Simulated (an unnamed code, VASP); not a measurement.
# Cross-check of FeBiO3 between VASP and the unnamed code

Aim: how closely do two programs agree when they are given the same cell, functional and k mesh? The cell is taken from a series of VASP runs on this material, whose earlier steps may have relaxed, scaled or displaced it; both programs get it as it stands.

Program: the unnamed code. Level of theory: plane waves, with VASP 6.6.1 beside it; zone-centre phonons at LDA, DFT+U. Results are calculated unless marked as measured.

## (1) Starting point

Symmetry: R3c, No. 161, trigonal system. Conventional cell: a = 5.501 Å, b = 5.501 Å, c = 13.543 Å, α = 90.00°, β = 90.00°, γ = 120.00°. Nearest to Fe lie 6 O at 1.94 to 2.06 Å. Nearest to Bi lie 6 O at 2.32 to 2.41 Å. Nearest to O lie 2 Fe at 1.94 to 2.06 Å and 2 Bi at 2.32 to 2.41 Å. Farther neighbours and most contacts between anions are not listed.

## (2) the unnamed code: zone-centre phonons, LDA, DFT+U

The unnamed code runs on its default PAW (the set named soft_2) files.

Second derivatives magnify differences that forces hide, and they need a tight electronic threshold.

File input.yaml:

```yaml
crystal:
  lattice:
    - [2.7504224787, 1.5879571585, 4.5143035215]
    - [-2.7504224787, 1.5879571585, 4.5143035215]
    - [0.0, -3.1759143169, 4.5143035215]
  atoms:
    - { symbol: Fe, position: [0.2217903325, 0.2217903325, 0.2217903325], spin: 4.35 }
    - { symbol: Fe, position: [0.7217903325, 0.7217903325, 0.7217903325], spin: 4.35 }
    - { symbol: Bi, position: [0.9953359367, 0.9953359367, 0.9953359367], spin: 0.019 }
    - { symbol: Bi, position: [0.4953359367, 0.4953359367, 0.4953359367], spin: 0.019 }
    - { symbol: O, position: [0.3919363528, 0.5364934823, 0.9385438958], spin: 0.186 }
    - { symbol: O, position: [0.9385438958, 0.3919363528, 0.5364934823], spin: 0.186 }
    - { symbol: O, position: [0.5364934823, 0.9385438958, 0.3919363528], spin: 0.186 }
    - { symbol: O, position: [0.4385438958, 0.0364934823, 0.8919363528], spin: 0.186 }
    - { symbol: O, position: [0.0364934823, 0.8919363528, 0.4385438958], spin: 0.186 }
    - { symbol: O, position: [0.8919363528, 0.4385438958, 0.0364934823], spin: 0.186 }
hamiltonian:
  xc: lda
  pseudopotentials: { kind: paw }
  hubbard: { sites: [{ species: Fe, l: d, u_eff: 5.0 }] }
magnetization:
  spin_polarized: true
kpoints:
  mp_grid: { grid: [6, 6, 6] }
scf:
  occupations: { method: gaussian, width: 0.05 }
phonons:
  method: dfpt
  qpoints: [[0, 0, 0]]
```

Started as:

```console
$ dft run input.yaml --threads 4 --pin off --max-ram 9216MiB --backend cpu --events-out ev --progress --plain --runs-dir out
```

Numbers of over 12 decimals in the logs are rounded to 6 here.

Log:

```text
Warning: where an SCF of this run starts from atoms to list the orders of its open shells, Fe (sites 0, 1, from 0) starts with 4.00 μB on its 3d shell, in the place of the 4.35 μB that the deck gives it: its open shells can hold no more by Hund's first rule. To start from spheres of the given moment, type scf.initial_density.shell_occupations: []
Fe: projections on atomic orbitals take those of the free atom [Ne] 3s2 3p6 3d6 4s2, of charge +0.00 (hamiltonian.pseudopotentials.projection_atoms); the dataset's partial waves leave at most 1.1e-6 of an orbital's norm unspanned inside its sphere
Bi: projections on atomic orbitals take those of the free atom [Xe 4f14] 5d10 6s2 6p3, of charge +0.00 (hamiltonian.pseudopotentials.projection_atoms); the dataset's partial waves leave at most 4.7e-5 of an orbital's norm unspanned inside its sphere
O: projections on atomic orbitals take those of the free atom [He] 2s2 2p4, of charge +0.00 (hamiltonian.pseudopotentials.projection_atoms); the dataset's partial waves leave at most 1.9e-8 of an orbital's norm unspanned inside its sphere
Engine: dft, aarch64-unknown-linux-gnu
Pseudopotentials: kind: paw
Pseudopotential: Fe, paw, valence charge 16, recommended cutoff 420 eV (normal), Fe.paw
Pseudopotential: Bi, paw, valence charge 15, recommended cutoff 420 eV (normal), Bi.paw
Pseudopotential: O, paw, valence charge 6, recommended cutoff 420 eV (normal), O.paw
Functional definition: SPW92
  exchange = slater_x
  correlation = pw_c
Crystal: 10 atoms, lattice volume = 118.299 Å³
Basis set: ecut = 420 eV, 2277 PW (Γ), exchange–correlation on 80×80×80 points (8 copies of the dense FFT grid, shifted against one another)
Bands: 65, of which v1, the nominal top of the filled ones, is band 49 counted from 1 (48 counted from 0)
Symmetry: 6 space group operations
Space group: R3c (ITA 161), of the structure as read, at distance tolerance 4.9e-5 Å
Magnetic group: BNS 161.69 (UNI 1299), of the structure as read, at distance tolerance 4.9e-5 Å
k-points: 32 of 216 (time reversal used)
Non-local potential: Fe, projectors of the file, l = 0: 3, l = 1: 2, l = 2: 3, l = 3: 1
Non-local potential: Bi, projectors of the file, l = 0: 2, l = 1: 2, l = 2: 2, l = 3: 2
Non-local potential: O, projectors of the file, l = 0: 2, l = 1: 2, l = 2: 1
PAW form: soft (Blöchl's): semilocal exchange-correlation on the pseudo side does not see the compensation charge
PAW frozen core: Fe, regenerated for the run's functional, and the local potential with it (the file was generated under x = pbe(κ = 0.804, μ = 0.219515), c = pbe(β = 0.066725))
PAW frozen core: Bi, regenerated for the run's functional, and the local potential with it (the file was generated under x = pbe(κ = 0.804, μ = 0.219515), c = pbe(β = 0.066725))
PAW frozen core: O, regenerated for the run's functional, and the local potential with it (the file was generated under x = pbe(κ = 0.804, μ = 0.219515), c = pbe(β = 0.066725))
PAW one-centre angular grid: Fe, 590 points (default); XC on 64 Gauss nodes
PAW one-centre angular grid: Bi, 590 points (default); XC on 64 Gauss nodes
PAW one-centre angular grid: O, 110 points (default); XC on 64 Gauss nodes
Initial density: superposition of atomic densities (chi_scale 0.1, normalization cell, long waves kept (reshape's long-wave potential 0.00 eV rms))
Starting moments: Σ|m| = 9.854 μB on 10 of 10 sites
Initial wavefunctions: pseudopotential atomic-orbital guess
Functional: x = slater, c = lda
SCF 1 converged in 14 iterations: F = -36335.395443 eV  dr2 = 2.60e-8
  greatest PAW one-centre occupation: 1.004 electrons in one spin orbital (limit 2), on the Fe atom at site 0 (counted from 0), in its partial waves of l = 1
k-points: 112 of 216 (irreducible under 1 space group operation, time reversal used)
Initial density: read from a saved state, or passed on in memory by an earlier SCF of this step, an earlier step, the calling program or the single point that the run made first
Stability of the state it starts from, as read at its close in the collinear treatment: not read negative (Ritz values of 1 − χ₀K, real part plus size of imaginary part, from 0.79 to 1.0, by its mixing steps under the symmetry group of the SCF that read it); its run was given moments
Starting moments: Σ|m| = 9.854 μB on 10 of 10 sites; this step starts from the density that it was given
iter 1 solved again at ethr=2.99e-8 eV; its pass at ethr=3.10e-3 eV (dr2=2.93e-5 eV) is discarded
SCF iter   1: F=—  HF=-36335.395444 eV  |F-HF|=—  |Δ(HF+E_count)|=         —  Δρ=3.53e-6 (↑1.39e-6 ↓3.53e-6)  dr2=2.06e-8  dr2_m=1.93e-9  M=10.000 μB ∫|m|=10.003 μB  β_m=0.30  ethr=2.99e-8  ⟨swp⟩=4.0  Hψ=105879  notcnv=0
preconditioner: auto → Resta (q_TF=auto, 2.644 Å⁻¹)  ε∞=4.5  [insulator: Δε(μ)=1.085 eV  Ē_g=16.558 eV  σ=0.050 eV  W_gap=1.00  n_scr=26 (ndim 8)  ℏωp=30.9 eV  f_vac=0.000  D(μ)=0.00/eV (n_scr^D=0)  ε∞_Penn≈4.5]
spin=Collinear: Resta preconditioning applied to the charge; magnetization (m = ρ↑ − ρ↓) channel mixes plain (no charge-response kernel on spin).
SCF iter   2: F=—  HF=-36335.395443 eV  |F-HF|=—  |Δ(HF+E_count)|=   1.32e-6  Δρ=1.83e-6 (↑6.33e-7 ↓1.83e-6)  dr2=4.70e-9  dr2_m=7.12e-10  M=10.000 μB ∫|m|=10.003 μB  β_m=0.49  ethr=2.10e-11  ⟨swp⟩=3.0  Hψ=27470  notcnv=0
SCF iter   3: F=—  HF=-36335.395443 eV  |F-HF|=—  |Δ(HF+E_count)|=  9.46e-11  Δρ=6.27e-7 (↑3.67e-7 ↓6.27e-7)  dr2=8.94e-10  dr2_m=4.08e-11  M=10.000 μB ∫|m|=10.003 μB  β_m=0.54  ethr=4.80e-12  ⟨swp⟩=2.3  Hψ=20116  notcnv=0
SCF iter   4: F=—  HF=-36335.395443 eV  |F-HF|=—  |Δ(HF+E_count)|=  1.02e-10  Δρ=1.40e-7 (↑9.84e-8 ↓1.40e-7)  dr2=4.72e-11  dr2_m=4.77e-12  M=10.000 μB ∫|m|=10.003 μB  β_m=0.57  ethr=1.00e-12  ⟨swp⟩=2.2  Hψ=23053  notcnv=0
SCF iter   5: F=—  HF=-36335.395443 eV  |F-HF|=—  |Δ(HF+E_count)|=  7.28e-12  Δρ=1.21e-7 (↑5.40e-8 ↓1.21e-7)  dr2=1.46e-11  dr2_m=4.62e-12  M=10.000 μB ∫|m|=10.003 μB  β_m=0.79  ethr=1.00e-12  ⟨swp⟩=6.4  Hψ=59399  notcnv=0
SCF iter   6: F=-36335.395443 eV  HF=-36335.395443 eV  |F-HF|=0.00e0  |Δ(HF+E_count)|=  7.28e-12  Δρ=1.50e-8 (↑1.47e-8 ↓1.50e-8)  dr2=4.96e-13  dr2_m=5.13e-14  M=10.000 μB ∫|m|=10.003 μB  ethr=1.00e-12  ⟨swp⟩=4.8  Hψ=50282  notcnv=0
SCF 2 converged in 6 iterations: F = -36335.395443 eV  dr2 = 4.96e-13
  greatest PAW one-centre occupation: 1.004 electrons in one spin orbital (limit 2), on the Fe atom at site 1 (counted from 0), in its partial waves of l = 1
NSCF: frozen V_eff on 32 k-points
WARN: eigensolver did not converge (σ=↑ k=12): 1 band(s) unlocked after 20 sweeps at ethr=3.44e-12 eV (storage-precision floor; scheduled 1.00e-12 eV) (lowest unlocked band 64, counted from 0; max residual 5.99e-6 eV among the unlocked bands, 5.99e-6 eV over every band; other slots of this pass that fall short are told together in one closing line; warning suppressed until the next SCF loop or pass starts)
NSCF: frozen V_eff on 32 k-points
DFPT response loops at q = (0, 0, 0) (fractional): preconditioner auto → Resta (q_TF=auto, 2.644 Å⁻¹)  ε∞=5.6 (no band partly filled); β = 1.00, the filter's whole step (`scf.mixing.beta` (0.30) is not read by the response loops at its default; to damp them type it under 1.00, their step now; it binds the ground state too); Anderson in place of MSR1
SCF converged after 6 iterations
Magnetization: 10.0000 μB (54.0000 up, 44.0000 down)
Absolute magnetization: 10.0029 μB (∫|ρ↑−ρ↓|, with the PAW one-centre terms)
Spin contamination: 0.0090 ħ² per cell (⟨S²⟩ above its minimum at these occupations)
Per-site moments (μB) at R_I (Å): [(3.879204, 0.801306), (3.879204, 0.801306), (0.010226, 0.957240), (0.010226, 0.957240), (0.204167, 0.801306), (0.204167, 0.801306), (0.204167, 0.801306), (0.204167, 0.801306), (0.204167, 0.801306), (0.204167, 0.801306)]
Free energy (F): -36335.395443 eV
Harris-Foulkes:  -36335.395443 eV  (|F-HF|=0.00e0)
Internal energy: -36335.395443 eV  (E = F + TS)
E sigma→0 (E₀):  -36335.395443 eV
Fermi energy:    12.834025 eV
--- Per-component energies (eV) ---
  E_band       = -715.506625
  E_kinetic    = 2323.535291
  E_local      = -9652.995339  (includes V_loc(G=0)·N_el)
  E_nonlocal   = 1894.779982
  E_hartree    = 3639.387595
  E_xc         = -968.245082
  E_vxc        = -1148.873071  (∫ρ·V_xc dr)
  E_hubbard    = 3.421347  (on-site DFT+U / exact-exchange correction)
  E_vhub       = -22.215384  (the Hubbard potential's part of the band-sum identity)
  E_paw        = -24197.025846  (= ΣΔE_a)
  E_vpaw       = -1388.528821  (= ΣTr[D̂ρ^β])
  E_aug_tail   = 0.015529  (compensation charges beyond the density's cutoff)
  E_ewald      = -9379.643751
  E_core_change = 1.374831  (= ΣΔE_core)
  E_smearing   = -0.000000  (= −TS)
  E_closure    = 0.000000  (closes the sum)
  Σ components = -36335.395443   (vs F -36335.395443, Δ=0.00e0)
--- Band table (eV; the first three rows and the last of 224) ---
  k-point 0 ↑: bands = [... 45 lower, 9.9996, 9.9996, 10.0189, 10.4675, 10.4675, 10.6039, 10.8233, 12.2917, ... 12 higher]
  k-point 1 ↑: bands = [... 45 lower, 9.7652, 9.9558, 10.1634, 10.2844, 10.5596, 10.8711, 11.0218, 12.0936, ... 12 higher]
  k-point 2 ↑: bands = [... 45 lower, 9.6290, 9.8549, 10.0515, 10.4626, 10.8109, 10.9970, 11.0697, 11.6888, ... 12 higher]
  k-point 111 ↓: bands = [... 45 lower, 13.7345, 13.8499, 13.8499, 13.8499, 13.8499, 15.1080, 15.1080, 15.1080, ... 12 higher]
Occupation matrices written to <dir>
--- Phonons (Γ-DFPT): 7 representative perturbations + reference (Σ response iterations 47) ---
  ASR residual: 1.403e-5 → 0.000e0 eV/Å²; symmetrization residual: 7.706e-6 eV/Å²
  ASR residual per site (eV/Å²): 1.13e-5 1.13e-5 9.41e-6 9.41e-6 1.40e-5 1.40e-5 1.15e-5 1.15e-5 1.40e-5 1.40e-5
  Γ frequencies (cm⁻¹): 0.00 0.00 0.00 88.44 88.44 112.71 142.13 142.13 160.32 228.94 228.94 245.36 258.78 258.78 293.06 295.86 295.86 296.93 307.30 307.30 312.05 363.07 363.07 439.30 465.63 465.63 534.65 536.32 536.32 698.19
  non-analytic LO–TO correction: not included (Born effective charges unavailable; polar crystals: no LO–TO splitting at Γ)
--- Phonons (arbitrary-q DFPT): 1 explicit q-point ---
  q = [0, 0, 0] (of the zone-centre solve; hermiticity 9.87e-7, symmetrization 7.95e-11): -0.00 -0.00 -0.00 88.44 88.44 112.71 142.13 142.13 160.32 228.94 228.94 245.36 258.78 258.78 293.06 295.86 295.86 296.93 307.30 307.30 312.05 363.07 363.07 439.30 465.63 465.63 534.65 536.32 536.32 698.19
  sum rule: each row above includes the acoustic sum rule's correction from the zone centre's row sums; it moved no ω² by more than (0.51 cm⁻¹)²
```

Wall time 9.9 min (4 threads of Arm Neoverse V2, shared host); peak memory 5 GiB.

In the SCF lines HF is the Harris–Foulkes energy and dr2 the Hartree energy of the density residual, in eV; the loop may stop once dr2 is under the threshold and the program's other checks hold. Hψ counts applications of the Hamiltonian.

[end of part 1 of 3]

[Lines on the potential files, build, host, timing and source positions are cut from VASP's logs without a mark.]

[Logs are printed without paths, hosts, clocks, repeated set-up lines and the standing remarks that a program may print on its own settings, such as how far it seeks lower states.]

[Hosts, paths, dates, database ids (printed as entryN), source tags and the programs' standing remarks are cut or masked in the printed files.]
